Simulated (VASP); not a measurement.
# Cs5Ga2O6 (a cell with a defect) in VASP: further runs

Runs on Cs5Ga2O6 (a cell with a defect). Level: PBEsol. Tasks: single point.

Program: VASP 6.6.1. These are calculated values, not measurements. Logs are shortened: lines on timing, memory, paths and dates and some standing lists are left out, and cuts for length are marked.

## (1) The cell of the first run

The cell holds a defect, 13 atoms: a = 7.195 Å, b = 7.195 Å, c = 7.247 Å, α = 98.36°, β = 98.36°, γ = 114.98°.

## (2) Single point, PBEsol

Contents of INCAR:

```
ALGO = Normal
EDIFF = 1E-7
ENCUT = 520
GGA = PS
ISIF = 2
ISMEAR = -1
LASPH = True
LCHARG = False
LREAL = False
LWAVE = False
NBANDS = 66
NELECT = 108.0
NELM = 80
PREC = Accurate
SIGMA = 0.05
```

Contents of KPOINTS:

```
k-points
0
Gamma
  2 2 1
```

Contents of POSCAR:

```
Cs5Ga2O6
1.0
    3.8671290000     -6.0674050000      0.0000000000
    3.8671290000      6.0674050000      0.0000000000
   -1.9611390000      0.0000000000      6.9761160000
Cs Ga O
5 2 6
Direct
    0.6298841575      0.6023929978      0.3535061630
    0.2034401231      0.7856000416      0.5256363283
    0.2781496892      0.7792865014      0.0227633829
    0.7513848482      0.2320030037     -0.0071959813
    0.3545652284      0.3615863520      0.6463338626
    0.8290423057      0.8393102868      0.8564077776
    0.1429546262      0.1649409614      0.1292983087
    0.8583172278      0.9150960319      0.1234067782
    0.8752335710      0.6017064206      0.7427915476
    0.5985744928      0.8261511916      0.7086178039
    0.3632092426      0.1293695698      0.2690608929
    0.1439690275      0.4096674603      0.2560163850
    0.0949401412      0.0555493307      0.8675887844
```

Potentials or basis: VASP PAW PBE potentials, release 64 (Cs_sv, Ga_d, O).

Started as:

```console
> cat potpaw_PBE.64/Cs_sv/POTCAR potpaw_PBE.64/Ga_d/POTCAR potpaw_PBE.64/O/POTCAR > POTCAR
> mpirun -np 1 vasp_std > vasp.out
```

OUTCAR:

```text
EDIFF = 1E-7
   ENCUT = 520
   GGA = PS
   ISIF = 2
   ISMEAR = -1
   LASPH = True
   LREAL = False
   NELECT = 108.0
   NELM = 80
   PREC = Accurate

 ion  position               nearest neighbor table
   1  0.630  0.602  0.354-
   2  0.203  0.786  0.526-
   3  0.278  0.779  0.023-
   4  0.751  0.232  0.993-
   5  0.355  0.362  0.646-
   6  0.829  0.839  0.856-  10 1.80  13 1.87   8 1.89   9 1.96   7 2.72
   7  0.143  0.165  0.129-  12 1.86  13 1.87  11 1.89   8 2.07   6 2.72
   8  0.858  0.915  0.123-   6 1.89   7 2.07
   9  0.875  0.602  0.743-   6 1.96
  10  0.599  0.826  0.709-   6 1.80
  11  0.363  0.129  0.269-   7 1.89
  12  0.144  0.410  0.256-   7 1.86
  13  0.095  0.056  0.868-   7 1.87   6 1.87

  LATTYP: Found a base centered monoclinic cell.
 ALAT       =     7.7342580000
 B/A-ratio  =     1.5689688655
 C/A-ratio  =     0.9369398315
 COS(beta)  =    -0.2706312970

  Lattice vectors:

 A1 = (   3.8671290000,  -6.0674050000,   0.0000000000)
 A2 = (   3.8671290000,   6.0674050000,   0.0000000000)
 A3 = (  -1.9611390000,   0.0000000000,   6.9761160000)

Analysis of symmetry for initial positions (statically):
=====================================================================
 Subroutine PRICEL returns:
 Original cell was already a primitive cell.

 Routine SETGRP: Setting up the symmetry group for a
 base centered monoclinic supercell.

 Subroutine GETGRP returns: Found  1 space group operations
 (whereof  1 operations were pure point group operations)
 out of a pool of  4 trial point group operations.

The static configuration has the point symmetry C_1 .

Analysis of symmetry for dynamics (positions and initial velocities):
=====================================================================
 Subroutine PRICEL returns:
 Original cell was already a primitive cell.

 Routine SETGRP: Setting up the symmetry group for a
 base centered monoclinic supercell.

 Subroutine GETGRP returns: Found  1 space group operations
 (whereof  1 operations were pure point group operations)
 out of a pool of  4 trial point group operations.

The dynamic configuration has the point symmetry C_1 .

 Subroutine INISYM returns: Found  1 space group operations
 (whereof  1 operations are pure point group operations),
 and found     1 'primitive' translations

----------------------------------------------------------------------------------------

                                     Primitive cell

  volume of cell :     327.3673

  direct lattice vectors                    reciprocal lattice vectors
     3.867129000 -6.067405000  0.000000000     0.129294885 -0.082407553  0.036347624
     3.867129000  6.067405000  0.000000000     0.129294885  0.082407553  0.036347624
    -1.961139000  0.000000000  6.976116000     0.000000000  0.000000000  0.143346240

  length of vectors
     7.195004527  7.195004527  7.246534387     0.157573227  0.157573227  0.143346240

  position of ions in fractional coordinates (direct lattice)
     0.629884158  0.602392998  0.353506163
     0.203440123  0.785600042  0.525636328
     0.278149689  0.779286501  0.022763383
     0.751384848  0.232003004  0.992804019
     0.354565228  0.361586352  0.646333863
     0.829042306  0.839310287  0.856407778
     0.142954626  0.164940961  0.129298309
     0.858317228  0.915096032  0.123406778
     0.875233571  0.601706421  0.742791548
     0.598574493  0.826151192  0.708617804
     0.363209243  0.129369570  0.269060893
     0.143969027  0.409667460  0.256016385
     0.094940141  0.055549331  0.867588784

  ion indices of the primitive-cell ions
   primitive index   ion index
                 1           1
                 2           2
                 3           3
                 4           4
                 5           5
                 6           6
                 7           7
                 8           8
                 9           9
                10          10
                11          11
                12          12
                13          13

----------------------------------------------------------------------------------------

 KPOINTS: k-points

Automatic generation of k-mesh.
 Grid dimensions read from file:
 generate k-points for:    2    2    1

 Generating k-lattice:

  Cartesian coordinates                     Fractional coordinates (reciprocal lattice)
     0.064647443 -0.041203777  0.018173812     0.500000000  0.000000000  0.000000000
     0.064647443  0.041203777  0.018173812     0.000000000  0.500000000  0.000000000
     0.000000000  0.000000000  0.143346240     0.000000000  0.000000000  1.000000000

  Length of vectors
     0.078786614  0.078786614  0.143346240

  Shift w.r.t. Gamma in fractional coordinates (k-lattice)
     0.000000000  0.000000000  0.000000000

 Subroutine IBZKPT returns following result:
 ===========================================

 Found      4 irreducible k-points:

 Following reciprocal coordinates:
            Coordinates               Weight
  0.000000  0.000000  0.000000      1.000000
  0.500000  0.000000  0.000000      1.000000
  0.000000  0.500000  0.000000      1.000000
  0.500000  0.500000  0.000000      1.000000
   k-points           NKPTS =      4   k-points in BZ     NKDIM =      4   number of bands    NBANDS=     66
   number of dos      NEDOS =    301   number of ions     NIONS =     13
   total plane-waves  NPLWV = 157464
   dimension x,y,z NGX =    54 NGY =   54 NGZ =   54
   dimension x,y,z NGXF=   108 NGYF=  108 NGZF=  108
   ions per type =               5   2   6
   NGX,Y,Z   is equivalent  to a cutoff of  12.48, 12.48, 12.39 a.u.
   NGXF,Y,Z  is equivalent  to a cutoff of  24.95, 24.95, 24.78 a.u.
 SYSTEM =  unknown system
   PREC   = accura    normal or accurate (medium, high low for compatibility)
   ISTART =      0    job   : 0-new  1-cont  2-samecut
   ICHARG =      2    charge: 1-file 2-atom 10-const
   ISPIN  =      1    spin polarized calculation?
   LNONCOLLINEAR =      F non collinear calculations
   LSORBIT =      F    spin-orbit coupling
   LASPH  =      T    aspherical Exc in radial PAW
   ENCUT  =  520.0 eV  38.22 Ry    6.18 a.u.  13.38 13.38 13.47*2*pi/ulx,y,z
   NELM   =     80;   NELMIN=  2; NELMDL= -5     # of ELM steps
   EDIFF  = 0.1E-06   stopping-criterion for ELM
   LREAL  =      F    real-space projection
   EDIFFG = 0.1E-05   stopping-criterion for IOM
   NSW    =      0    number of steps for IOM
   IBRION =     -1    ionic relax: 0-MD 1-quasi-New 2-CG
   NFREE  =      0    steps in history (QN), initial steepest desc. (CG)
   ISIF   =      2    stress and relaxation
   ISYM   =      2    0-nonsym 1-usesym 2-fastsym
   POTIM  = 0.5000    time-step for ionic-motion
   TEBEG  =    0.0;   TEEND  =   0.0 temperature during run
   PSTRESS=    0.0 pullay stress
   NELECT =     108.0000    total number of electrons
   NUPDOWN=      -1.0000    fix difference up-down
   EMIN   =  10.00;   EMAX   =-10.00  energy-range for DOS
   EFERMI =   0.00;   METHOD = LEGACY
   ISMEAR =    -1;   SIGMA  =   0.05  broadening in eV -4-tet -1-fermi 0-gaus
   EFERMI_NEDOS =   21; number of points for ismear=-14 and -15
   IALGO  =     38    algorithm
   IMIX   =      4    mixing-type and parameters
     AMIX     =   0.40;   BMIX     =  1.00
     AMIX_MAG =   1.60;   BMIX_MAG =  1.00
  volume/ion in A,a.u.               =      25.18       169.94
  Fermi-wavevector in a.u.,A,eV,Ry     =   1.131195  2.137649 17.410057  1.279603
  Thomas-Fermi vector in A             =   2.267894
   LORBIT       =      0    0 simple, 1 ext, 2 COOP (PROOUT), +10 PAW based schemes
   GGA     = PS    functional components
   LHFCALC =     F    Hartree Fock is set to
   AEXX    =    0.0000 exact exchange contribution
   IVDW    =     0    specifies the selected vdW correction
   LEPSILON=     F    determine dielectric tensor
   LRPA    =     F    only Hartree local field effects (RPA)
 non-spin polarized calculation
  energy-cutoff  :      520.00
  volume of cell :      327.37
 maximum number of plane-waves:      8861
 NGX is ok and might be reduce to    54
   NGX = 27   NGY = 27   NGZ = 27

 number of electron     107.9999997 magnetization

 Free energy of the ion-electron system (eV)
  ---------------------------------------------------
  ext. energy  EPLUGINS =         0.00000000
  ---------------------------------------------------
  free energy    TOTEN  =       -60.14465385 eV

  energy without entropy =      -60.14465385  energy(sigma->0) =      -60.14465385

 E-fermi :   2.2558     XC(G=0):  -8.7245

 val. band max:        1.0929937555   @ k =   0.5000   0.0000   0.0000
 cond. band min:       3.3905328834   @ k =   0.0000   0.0000   0.0000
 fundamental gap:      2.2975391279
 Fermi energy:         2.2557813526

 k-point     1 :       0.0000    0.0000    0.0000
  band No.  band energies     occupation
      1     -20.2326      2.00000
      2     -19.9367      2.00000
      3     -19.8519      2.00000
      4     -19.7483      2.00000
      5     -19.5854      2.00000
      6     -16.4699      2.00000
[... 58 lines left out ...]
     65       6.8295      0.00000
     66       7.0881      0.00000

 k-point     2 :       0.5000    0.0000    0.0000
  band No.  band energies     occupation
      1     -20.1973      2.00000
      2     -19.9156      2.00000
      3     -19.9095      2.00000
      4     -19.7484      2.00000
      5     -19.5887      2.00000
      6     -16.4819      2.00000
[... 58 lines left out ...]
     65       6.9768      0.00000
     66       7.1032      0.00000

 k-point     3 :       0.0000    0.5000    0.0000
  band No.  band energies     occupation
      1     -20.1765      2.00000
      2     -19.9584      2.00000
      3     -19.9024      2.00000
      4     -19.7288      2.00000
      5     -19.5954      2.00000
      6     -16.4798      2.00000
[... 58 lines left out ...]
     65       6.9606      0.00000
     66       6.9678      0.00000

 k-point     4 :       0.5000    0.5000    0.0000
  band No.  band energies     occupation
      1     -20.1716      2.00000
      2     -19.9737      2.00000
      3     -19.8701      2.00000
      4     -19.7619      2.00000
      5     -19.5836      2.00000
      6     -16.4792      2.00000
[... 58 lines left out ...]
     65       6.7928      0.00000
     66       7.0941      0.00000

------------------------ aborting loop because EDIFF is reached ----------------------------------------

  FORCE on cell =-STRESS in cart. coord.  units (eV):
  Direction    XX          YY          ZZ          XY          YZ          ZX
  --------------------------------------------------------------------------------------
  -------------------------------------------------------------------------------------
  Total        4.6221783      4.4295840      5.0997379      0.1433140     -1.2840956      0.6380304
  in kB       22.6215284     21.6789473     24.9587659      0.7013969     -6.2845272      3.1226021
  external PRESSURE =      23.0864139 kB  Pullay stress =       0.0000000 kB

 VOLUME and BASIS-vectors are now :
 -----------------------------------------------------------------------------
  energy-cutoff  :      520.00
  volume of cell :      327.37
      direct lattice vectors                 reciprocal lattice vectors
     3.867129000 -6.067405000  0.000000000     0.129294885 -0.082407553  0.036347624
     3.867129000  6.067405000  0.000000000     0.129294885  0.082407553  0.036347624
    -1.961139000  0.000000000  6.976116000     0.000000000  0.000000000  0.143346240

 POSITION                                       TOTAL-FORCE (eV/Angst)
 -----------------------------------------------------------------------------------
      4.07210     -0.16680      2.46610         0.582900     -0.031378     -0.186097
      2.79390      3.53220      3.66690        -0.015654      0.128323     -0.224861
      4.04460      3.04060      0.15880        -0.368850     -0.497792     -0.116151
      1.85586     -3.15130      6.92592         0.119910      0.934328     -0.161835
      1.50190      0.04260      4.50890        -0.469428     -0.036399      0.098728
      4.77220      0.06230      5.97440        -1.138282     -2.301535     -0.976553
      0.93710      0.13340      0.90200        -0.499115     -0.759513      2.009926
      6.61600      0.34450      0.86090         0.580219     -0.102895     -0.091471
      4.25480     -1.65960      5.18180        -0.089730      1.021436      0.569173
      4.11990      1.38080      4.94340        -0.447303      0.762204     -0.065852
      1.37720     -1.41880      1.87700         0.088291      0.812825     -0.183323
      1.63890      1.61210      1.78600         0.245136     -0.322648     -0.545184
     -1.11950     -0.23900      6.05240         1.411906      0.393045     -0.126500
 -----------------------------------------------------------------------------------
    total drift:                                0.000317     -0.001562     -0.000341

  FREE ENERGIE OF THE ION-ELECTRON SYSTEM (eV)
  ---------------------------------------------------
  free  energy   TOTEN  =       -60.1446538483 eV

  energy  without entropy=      -60.1446538481  energy(sigma->0) =      -60.14465385
```

It took 3.5 min on 1 thread of Intel Xeon Platinum 8259CL at 2.50GHz (Skylake/Cascade Lake), shared host; peak memory 0.42 GiB.

What came out:

* Free energy: -60.1447 eV
* Largest force: 2.747 eV/Å

Forces in eV/Å, atoms in the order of the input:
```
Cs   0.583 -0.031 -0.186
Cs  -0.016  0.128 -0.225
Cs  -0.369 -0.498 -0.116
Cs   0.120  0.934 -0.162
Cs  -0.469 -0.036  0.099
Ga  -1.138 -2.302 -0.977
Ga  -0.499 -0.760  2.010
O    0.580 -0.103 -0.091
O   -0.090  1.021  0.569
O   -0.447  0.762 -0.066
O    0.088  0.813 -0.183
O    0.245 -0.323 -0.545
O    1.412  0.393 -0.127
```

Caveat: the k points lie up to 0.90 Å⁻¹ apart; the cell carries a net charge on a neutralising background, which shifts energy and pressure; the cell is charged against a uniform background, so pressure and absolute levels hang on convention; the PAW data sets were made with another functional, which shifts forces and pressure a little; spin-orbit coupling is left out, which moves the levels of the heavy elements.

## (3) Single point, PBEsol

Contents of INCAR:

```
SYSTEM = Cs5Ga2O6
ALGO = Normal ; EDIFF = 1E-6
ENCUT = 520 ; GGA = PS
ISIF = 2 ; ISMEAR = -1
LASPH = .TRUE. ; LCHARG = .FALSE.
LREAL = .FALSE. ; LWAVE = .FALSE.
NBANDS = 66 ; NELECT = 108.0
NELM = 100 ; PREC = Accurate
SIGMA = 0.05
```

Contents of KPOINTS:

```
k-points
0
G
  2 2 1
  0 0 0
```

Contents of POSCAR:

```
Cs5Ga2O6
1.0
    3.8671290000     -6.0674050000      0.0000000000
    3.8671290000      6.0674050000      0.0000000000
   -1.9611390000      0.0000000000      6.9761160000
Cs Ga O
5 2 6
Direct
    0.6534193809      0.6143417192      0.3474999556
    0.1972440403      0.7725476503      0.5138389327
    0.2770488712      0.7562487927      0.0121844304
    0.7167732571      0.2220971971     -0.0126288038
    0.3721996662      0.3637940958      0.6381917961
    0.8862291344      0.8408060911      0.8575975514
    0.1491683352      0.1627820630      0.1651348687
    0.9038002640      0.9251108573      0.1389168414
    0.8541521601      0.5850420546      0.7382188026
    0.6294257395      0.8473772360      0.7727079080
    0.3927252981      0.1555893231      0.2794821646
    0.1557000358      0.4228158786      0.2391445326
    0.1380137884      0.0832457286      0.8794578531
```

Potentials or basis: VASP PAW PBE potentials, release 64 (Cs_sv, Ga_d, O).

Started as:

```console
> cat potpaw_PBE.64/Cs_sv/POTCAR potpaw_PBE.64/Ga_d/POTCAR potpaw_PBE.64/O/POTCAR > POTCAR
> mpirun -np 1 vasp_std > vasp.out
```

It took 3.3 min on 1 thread of Intel Xeon Platinum 8259CL at 2.50GHz (Skylake/Cascade Lake), shared host; peak memory 0.43 GiB.

It converged, with:

| Property | Result |
| --- | --- |
| Free energy | -60.2859 eV |
| Largest force | 2.058 eV/Å |

Forces in eV/Å, atoms in the order of the input:
```
Cs   0.182  0.258 -0.144
Cs   0.305 -0.111 -0.050
Cs  -0.070 -0.418  0.243
Cs   0.351  0.024  0.090
Cs  -0.249  0.049  0.524
Ga  -1.160  1.699 -0.063
Ga   1.424 -0.457 -0.411
O   -0.704 -0.506 -0.164
O    0.407 -0.377  0.139
O   -0.300 -0.064 -0.648
O   -0.243  0.122  0.130
O    0.053 -0.100  0.166
O    0.004 -0.120  0.187
```

Levels at points of the mesh, in eV from the Fermi level:
| k point | band 50 | band 51 | band 52 | band 53 | band 54 | band 55 | band 56 | band 57 | band 58 | band 59 |
| --- | --- | --- | --- | --- | --- | --- | --- | --- | --- | --- |
| (0.00, 0.00, 0.00) | -1.75 | -1.69 | -1.50 | -1.28 | -1.23 | 1.18 | 2.80 | 2.82 | 3.12 | 3.36 |
| (0.50, 0.00, 0.00) | -1.74 | -1.63 | -1.53 | -1.39 | -1.26 | 2.60 | 2.69 | 2.75 | 2.86 | 3.23 |
| (0.00, 0.50, 0.00) | -1.74 | -1.72 | -1.57 | -1.36 | -1.28 | 2.57 | 2.77 | 2.78 | 2.93 | 3.33 |
| (0.50, 0.50, 0.00) | -1.77 | -1.69 | -1.54 | -1.37 | -1.30 | 2.13 | 2.85 | 2.98 | 3.04 | 3.11 |

Caveat: the k points lie up to 0.90 Å⁻¹ apart; the cell carries a net charge on a neutralising background, which shifts energy and pressure; the cell is charged against a uniform background, so pressure and absolute levels hang on convention; the PAW data sets were made with another functional, which shifts forces and pressure a little; spin-orbit coupling is left out, which moves the levels of the heavy elements.

## (4) Single point, PBEsol

Contents of INCAR:

```
SYSTEM = Cs5Ga2O6
ALGO = Normal ; EDIFF = 1E-7
ENCUT = 520 ; GGA = PS
ISIF = 2 ; ISMEAR = -1
LASPH = .True. ; LCHARG = .False.
LREAL = .False. ; LWAVE = .False.
NBANDS = 66 ; NELECT = 108.0
NELM = 80 ; PREC = Accurate
SIGMA = 0.05
```

Contents of KPOINTS:

```
k-points
0
Gamma
  2 2 1
  0 0 0
```

Contents of POSCAR:

```
Cs5Ga2O6
1.0
    3.8671290000     -6.0674050000      0.0000000000
    3.8671290000      6.0674050000      0.0000000000
   -1.9611390000      0.0000000000      6.9761160000
Cs Ga O
5 2 6
Direct
    0.6575504650      0.6290868962      0.3614188755
    0.2031488258      0.7696677907      0.5477976570
    0.3324195544      0.7744042250      0.0324965927
    0.7229396627      0.2335376861     -0.0448100347
    0.3851820943      0.3647285396      0.6456458006
    0.8765550598      0.8422075916      0.8546446189
    0.1876833687      0.1821126181      0.1447366988
    0.9062914879      0.9636636264      0.1208265459
    0.8851885241      0.5865765145      0.7739406856
    0.6304838433      0.8322834594      0.7198418146
    0.4201546178      0.1535661834      0.2806289345
    0.1937432191      0.4308132679      0.2694049239
    0.1577534804      0.0620288667      0.8548739729
```

Started as:

```console
> cat potpaw_PBE.64/Cs_sv/POTCAR potpaw_PBE.64/Ga_d/POTCAR potpaw_PBE.64/O/POTCAR > POTCAR
> mpirun -np 1 vasp_std > vasp.out
```

It took 3.4 min on 1 thread of Intel Xeon Platinum 8259CL at 2.50GHz (Skylake/Cascade Lake), shared host; peak memory 0.42 GiB.

It converged, with:

* Free energy: -60.2856 eV
* Largest force: 1.254 eV/Å

Forces on the atoms (eV/Å):
```
Cs   0.479 -0.057 -0.230
Cs   0.221 -0.118 -0.430
Cs  -0.303  0.028  0.288
Cs   0.401 -0.243  0.322
Cs  -0.402  0.023 -0.036
Ga  -0.198 -0.276  0.076
Ga  -0.416 -0.670  0.414
O    0.134 -0.539 -0.436
O    0.308  0.595  0.233
O   -0.049 -0.011  0.113
O   -0.355  1.009 -0.654
O    0.315 -0.284 -0.680
O   -0.135  0.543  1.021
```

Levels at points of the mesh, in eV from the Fermi level:
```
           k point  band 50  band 51  band 52  band 53  band 54  band 55  band 56  band 57  band 58  band 59
(0.00, 0.00, 0.00)    -1.54    -1.46    -1.40    -1.28    -1.25     1.25     2.80     3.10     3.32     3.60
(0.50, 0.00, 0.00)    -1.59    -1.46    -1.41    -1.36    -1.27     2.41     2.77     2.93     3.18     3.52
(0.00, 0.50, 0.00)    -1.55    -1.51    -1.47    -1.43    -1.29     2.47     2.74     3.02     3.13     3.48
(0.50, 0.50, 0.00)    -1.57    -1.49    -1.44    -1.36    -1.32     2.26     2.90     3.10     3.27     3.43
```

Caveat: the k points lie up to 0.90 Å⁻¹ apart; the cell carries a net charge on a neutralising background, which shifts energy and pressure; the cell is charged against a uniform background, so pressure and absolute levels hang on convention; the PAW data sets were made with another functional, which shifts forces and pressure a little; spin-orbit coupling is left out, which moves the levels of the heavy elements.
